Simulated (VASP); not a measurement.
# PtPb2 (I4/mcm) in VASP: single point with PBEsol

Aim: the single point of PtPb2 with PBEsol.

Program: VASP 6.6.1. These are calculated values, not measurements. Logs are shortened: lines on timing, memory, paths and dates and some standing lists are left out, and cuts for length are marked.

### Step 1. The cell of the first run

Symmetry: I4/mcm, No. 140, tetragonal system. The conventional cell has a = 7.022 Å, b = 7.022 Å, c = 5.812 Å, α = 90.00°, β = 90.00°, γ = 90.00°. Within 3.8 Å of Pt (site symmetry 422) lie 2 Pt at 2.91 Å and 8 Pb at 3.01 Å. Within 4.0 Å of Pb (site symmetry m2m) lie 4 Pt at 3.01 Å and 11 Pb at 3.19 to 3.73 Å.

### Step 2. Single point, PBEsol

Input file INCAR:

```
SYSTEM = PtPb2
ALGO = Normal
EDIFF = 1E-6
ENCUT = 500
GGA = PS
GGA_COMPAT = .FALSE.
ISIF = 2
ISMEAR = 0
LASPH = .TRUE.
LCHARG = .FALSE.
LREAL = .FALSE.
LWAVE = .FALSE.
NBANDS = 47
NELM = 120
PREC = Accurate
SIGMA = 0.05
```

Input file KPOINTS:

```
k-points
0
G
  5 5 5
  0 0 0
```

Input file POSCAR:

```
PtPb2
1.0
   -3.5108880000      3.5108880000      2.9059900000
    3.5108880000     -3.5108880000      2.9059900000
    3.5108880000      3.5108880000     -2.9059900000
Pt Pb
2 4
Direct
    0.7500000000      0.7500000000      0.0000000000
    0.2500000000      0.2500000000      0.0000000000
    0.1606610000      0.6606610000      0.8213210000
    0.3393390000      0.1606610000      0.5000000000
    0.6606610000      0.8393390000      0.5000000000
    0.8393390000      0.3393390000      0.1786790000
```

Potentials or basis: VASP PAW PBE potentials, release 64 (Pt, Pb_d).

On the command line:

```console
> cat potpaw_PBE.64/Pt/POTCAR potpaw_PBE.64/Pb_d/POTCAR > POTCAR
> mpirun -np 1 vasp_std > vasp.out
```

OUTCAR:

```text
SYSTEM = PtPb2
   EDIFF = 1E-6
   ENCUT = 500
   GGA = PS
   ISIF = 2
   ISMEAR = 0
   LASPH = .TRUE.
   LREAL = .FALSE.
   NELM = 120
   PREC = Accurate

 ion  position               nearest neighbor table
   1  0.750  0.750  0.000-   2 2.91   2 2.91   5 3.01   5 3.01   4 3.01   4 3.01   3 3.01   6 3.01
                             3 3.01   6 3.01
   2  0.250  0.250  0.000-   1 2.91   1 2.91   4 3.01   4 3.01   5 3.01   5 3.01   6 3.01   3 3.01
                             3 3.01   6 3.01
   3  0.161  0.661  0.821-   1 3.01   2 3.01   1 3.01   2 3.01   6 3.19   6 3.40   6 3.40   4 3.68
                             5 3.68   4 3.68   5 3.68   4 3.73   5 3.73   4 3.73   5 3.73
   4  0.339  0.161  0.500-   2 3.01   2 3.01   1 3.01   1 3.01   5 3.19   5 3.40   5 3.40   6 3.68
                             3 3.68   3 3.68   6 3.68   3 3.73   6 3.73   6 3.73   3 3.73
   5  0.661  0.839  0.500-   1 3.01   1 3.01   2 3.01   2 3.01   4 3.19   4 3.40   4 3.40   6 3.68
                             3 3.68   3 3.68   6 3.68   6 3.73   3 3.73   3 3.73   6 3.73
   6  0.839  0.339  0.179-   1 3.01   2 3.01   1 3.01   2 3.01   3 3.19   3 3.40   3 3.40   4 3.68
                             5 3.68   4 3.68   5 3.68   5 3.73   4 3.73   4 3.73   5 3.73

  LATTYP: Found a body centered tetragonal cell.
 ALAT       =     7.0217760000
 C/A-ratio  =     0.8277079759

  Lattice vectors:

 A1 = (  -3.5108880000,   3.5108880000,   2.9059900000)
 A2 = (   3.5108880000,  -3.5108880000,   2.9059900000)
 A3 = (   3.5108880000,   3.5108880000,  -2.9059900000)

Analysis of symmetry for initial positions (statically):
=====================================================================
 Subroutine PRICEL returns:
 Original cell was already a primitive cell.

 Routine SETGRP: Setting up the symmetry group for a
 body centered tetragonal supercell.

 Subroutine GETGRP returns: Found 16 space group operations
 (whereof  8 operations were pure point group operations)
 out of a pool of 16 trial point group operations.

The static configuration has the point symmetry C_4h.
 The point group associated with its full space group is D_4h.

Analysis of symmetry for dynamics (positions and initial velocities):
=====================================================================
 Subroutine PRICEL returns:
 Original cell was already a primitive cell.

 Routine SETGRP: Setting up the symmetry group for a
 body centered tetragonal supercell.

 Subroutine GETGRP returns: Found 16 space group operations
 (whereof  8 operations were pure point group operations)
 out of a pool of 16 trial point group operations.

The dynamic configuration has the point symmetry C_4h.
 The point group associated with its full space group is D_4h.

 Subroutine INISYM returns: Found 16 space group operations
 (whereof  8 operations are pure point group operations),
 and found     1 'primitive' translations

----------------------------------------------------------------------------------------

                                     Primitive cell

  volume of cell :     143.2808

  direct lattice vectors                    reciprocal lattice vectors
    -3.510888000  3.510888000  2.905990000     0.000000000  0.142414113  0.172058404
     3.510888000 -3.510888000  2.905990000     0.142414113  0.000000000  0.172058404
     3.510888000  3.510888000 -2.905990000     0.142414113  0.142414113  0.000000000

  length of vectors
     5.753038065  5.753038065  5.753038065     0.223351458  0.223351458  0.201403970

  position of ions in fractional coordinates (direct lattice)
     0.750000000  0.750000000  0.000000000
     0.250000000  0.250000000  0.000000000
     0.160661000  0.660661000  0.821321000
     0.339339000  0.160661000  0.500000000
     0.660661000  0.839339000  0.500000000
     0.839339000  0.339339000  0.178679000

  ion indices of the primitive-cell ions
   primitive index   ion index
                 1           1
                 2           2
                 3           3
                 4           4
                 5           5
                 6           6

----------------------------------------------------------------------------------------

 KPOINTS: k-points

Automatic generation of k-mesh.
 Grid dimensions read from file:
 generate k-points for:    5    5    5

 Generating k-lattice:

  Cartesian coordinates                     Fractional coordinates (reciprocal lattice)
     0.000000000  0.028482823  0.034411681     0.200000000  0.000000000  0.000000000
     0.028482823  0.000000000  0.034411681     0.000000000  0.200000000  0.000000000
     0.028482823  0.028482823  0.000000000     0.000000000  0.000000000  0.200000000

  Length of vectors
     0.044670292  0.044670292  0.040280794

  Shift w.r.t. Gamma in fractional coordinates (k-lattice)
     0.000000000  0.000000000  0.000000000

 Subroutine IBZKPT returns following result:
 ===========================================

 Found     18 irreducible k-points:

 Following reciprocal coordinates:
            Coordinates               Weight
  0.000000  0.000000  0.000000      1.000000
  0.200000  0.000000  0.000000      8.000000
  0.400000  0.000000  0.000000      8.000000
  0.200000  0.200000  0.000000      8.000000
  0.400000  0.200000  0.000000     16.000000
 -0.400000  0.200000  0.000000     16.000000
[... 10 lines left out ...]
 -0.400000  0.400000  0.400000      4.000000
 -0.400000 -0.400000  0.400000      2.000000
   k-points           NKPTS =     18   k-points in BZ     NKDIM =     18   number of bands    NBANDS=     47
   number of dos      NEDOS =    301   number of ions     NIONS =      6
   total plane-waves  NPLWV =  74088
   dimension x,y,z NGX =    42 NGY =   42 NGZ =   42
   dimension x,y,z NGXF=    84 NGYF=   84 NGZF=   84
   ions per type =               2   4
   NGX,Y,Z   is equivalent  to a cutoff of  12.14, 12.14, 12.14 a.u.
   NGXF,Y,Z  is equivalent  to a cutoff of  24.27, 24.27, 24.27 a.u.
 SYSTEM =  PtPb2
   PREC   = accura    normal or accurate (medium, high low for compatibility)
   ISTART =      0    job   : 0-new  1-cont  2-samecut
   ICHARG =      2    charge: 1-file 2-atom 10-const
   ISPIN  =      1    spin polarized calculation?
   LNONCOLLINEAR =      F non collinear calculations
   LSORBIT =      F    spin-orbit coupling
   LASPH  =      T    aspherical Exc in radial PAW
   ENCUT  =  500.0 eV  36.75 Ry    6.06 a.u.  10.49 10.49 10.49*2*pi/ulx,y,z
   NELM   =    120;   NELMIN=  2; NELMDL= -5     # of ELM steps
   EDIFF  = 0.1E-05   stopping-criterion for ELM
   LREAL  =      F    real-space projection
   EDIFFG = 0.1E-04   stopping-criterion for IOM
   NSW    =      0    number of steps for IOM
   IBRION =     -1    ionic relax: 0-MD 1-quasi-New 2-CG
   NFREE  =      0    steps in history (QN), initial steepest desc. (CG)
   ISIF   =      2    stress and relaxation
   ISYM   =      2    0-nonsym 1-usesym 2-fastsym
   POTIM  = 0.5000    time-step for ionic-motion
   TEBEG  =    0.0;   TEEND  =   0.0 temperature during run
   PSTRESS=    0.0 pullay stress
   NELECT =      76.0000    total number of electrons
   NUPDOWN=      -1.0000    fix difference up-down
   EMIN   =  10.00;   EMAX   =-10.00  energy-range for DOS
   EFERMI =   0.00;   METHOD = LEGACY
   ISMEAR =     0;   SIGMA  =   0.05  broadening in eV -4-tet -1-fermi 0-gaus
   EFERMI_NEDOS =   21; number of points for ismear=-14 and -15
   IALGO  =     38    algorithm
   IMIX   =      4    mixing-type and parameters
     AMIX     =   0.40;   BMIX     =  1.00
     AMIX_MAG =   1.60;   BMIX_MAG =  1.00
  volume/ion in A,a.u.               =      23.88       161.15
  Fermi-wavevector in a.u.,A,eV,Ry     =   1.325206  2.504276 23.894151  1.756171
  Thomas-Fermi vector in A             =   2.454684
   LORBIT       =      0    0 simple, 1 ext, 2 COOP (PROOUT), +10 PAW based schemes
   GGA     = PS    functional components
   LHFCALC =     F    Hartree Fock is set to
   AEXX    =    0.0000 exact exchange contribution
   IVDW    =     0    specifies the selected vdW correction
   LEPSILON=     F    determine dielectric tensor
   LRPA    =     F    only Hartree local field effects (RPA)
 non-spin polarized calculation
 Gauss-broadening in eV      SIGMA  =   0.05
  energy-cutoff  :      500.00
  volume of cell :      143.28
 maximum number of plane-waves:      3668
 NGX is ok and might be reduce to    42
   NGX = 21   NGY = 21   NGZ = 21

 number of electron      76.0000008 magnetization

 Free energy of the ion-electron system (eV)
  ---------------------------------------------------
  ext. energy  EPLUGINS =         0.00000000
  ---------------------------------------------------
  free energy    TOTEN  =       -30.70939991 eV

  energy without entropy =      -30.70396292  energy(sigma->0) =      -30.70668141

 E-fermi :   8.3568     XC(G=0): -11.3199

 val. band max:        8.3185576655   @ k =   0.0000   0.0000   0.0000
 cond. band min:       8.3570405709   @ k =   0.4000   0.2000   0.0000
 fundamental gap:      0.0384829053
 Fermi energy:         8.3568062655

 k-point     1 :       0.0000    0.0000    0.0000
  band No.  band energies     occupation
      1      -8.5464      2.00000
      2      -8.5307      2.00000
      3      -8.4976      2.00000
      4      -8.4918      2.00000
      5      -8.4918      2.00000
      6      -8.4731      2.00000
[... 39 lines left out ...]
     46      12.8113      0.00000
     47      13.3828      0.00000

 k-point     2 :       0.2000    0.0000    0.0000
  band No.  band energies     occupation
      1      -8.5566      2.00000
      2      -8.5472      2.00000
      3      -8.5341      2.00000
      4      -8.5108      2.00000
      5      -8.4882      2.00000
      6      -8.4680      2.00000
[... 39 lines left out ...]
     46      13.1562      0.00000
     47      13.6906      0.00000

 k-point     3 :       0.4000    0.0000    0.0000
  band No.  band energies     occupation
      1      -8.5752      2.00000
      2      -8.5750      2.00000
      3      -8.5587      2.00000
      4      -8.5165      2.00000
      5      -8.4588      2.00000
      6      -8.4583      2.00000
[... 739 lines left out ...]
     46      13.1339      0.00000
     47      13.6552      0.00000

 k-point    18 :      -0.4000   -0.4000    0.4000
  band No.  band energies     occupation
      1      -8.5994      2.00000
      2      -8.5855      2.00000
      3      -8.5491      2.00000
      4      -8.5254      2.00000
      5      -8.4747      2.00000
      6      -8.4747      2.00000
[... 39 lines left out ...]
     46      13.1132      0.00000
     47      13.8770      0.00000

------------------------ aborting loop because EDIFF is reached ----------------------------------------

  FORCE on cell =-STRESS in cart. coord.  units (eV):
  Direction    XX          YY          ZZ          XY          YZ          ZX
  --------------------------------------------------------------------------------------
  -------------------------------------------------------------------------------------
  Total       -2.6610555     -2.6610555     -1.8852603      0.0000000     -0.0000000      0.0000000
  in kB      -29.7561309    -29.7561309    -21.0811277      0.0000000     -0.0000000      0.0000000
  external PRESSURE =     -26.8644631 kB  Pullay stress =       0.0000000 kB

 VOLUME and BASIS-vectors are now :
 -----------------------------------------------------------------------------
  energy-cutoff  :      500.00
  volume of cell :      143.28
      direct lattice vectors                 reciprocal lattice vectors
    -3.510888000  3.510888000  2.905990000     0.000000000  0.142414113  0.172058404
     3.510888000 -3.510888000  2.905990000     0.142414113  0.000000000  0.172058404
     3.510888000  3.510888000 -2.905990000     0.142414113  0.142414113  0.000000000

 POSITION                                       TOTAL-FORCE (eV/Angst)
 -----------------------------------------------------------------------------------
      0.00000      0.00000      4.35899         0.000000      0.000000      0.000000
      0.00000      0.00000      1.45300         0.000000     -0.000000      0.000000
      4.63901      1.12812      0.00000         0.034603      0.034603     -0.000000
      1.12813      2.38276      0.00000         0.034603     -0.034603      0.000000
      2.38276      1.12813      2.90599        -0.034603      0.034603      0.000000
     -1.12812      2.38277      2.90599        -0.034603     -0.034603      0.000000
 -----------------------------------------------------------------------------------
    total drift:                                0.000000      0.000000      0.000000

  FREE ENERGIE OF THE ION-ELECTRON SYSTEM (eV)
  ---------------------------------------------------
  free  energy   TOTEN  =       -30.7093999072 eV

  energy  without entropy=      -30.7039629164  energy(sigma->0) =      -30.70668141
```

Run time: 3.3 min. Hardware: 1 thread of Intel Xeon 8259CL, shared host; peak memory 0.3 GiB.

Results:

```yaml
Free_energy: -30.7094 eV
Pressure: -2.7 GPa
Largest_force: 0.049 eV/Å
Band_gap_on_the_k_mesh: zero (bands 38 and 39 overlap by 1.21 eV)
```

Forces on the atoms (eV/Å):
```
Pt   0.000  0.000  0.000
Pt   0.000  0.000  0.000
Pb   0.035  0.035  0.000
Pb   0.035 -0.035  0.000
Pb  -0.035  0.035  0.000
Pb  -0.035 -0.035  0.000
```

Stress tensor (GPa, compression positive):
```
-2.98  0.00  0.00
 0.00 -2.98  0.00
 0.00  0.00 -2.11
```

Levels at points of the mesh, in eV from the Fermi level:
```csv
k point,band 36,band 37,band 38,band 39,band 40,band 41
"(0.00, 0.00, 0.00)",-1.44,-1.44,-1.43,-0.58,-0.58,-0.04
```

Caveat: the PAW data sets were made with another functional, which shifts forces and pressure a little; spin-orbit coupling is left out, which moves the levels of the heavy elements.

The gap in the log of VASP goes by the Fermi energy; the results here count the filled bands.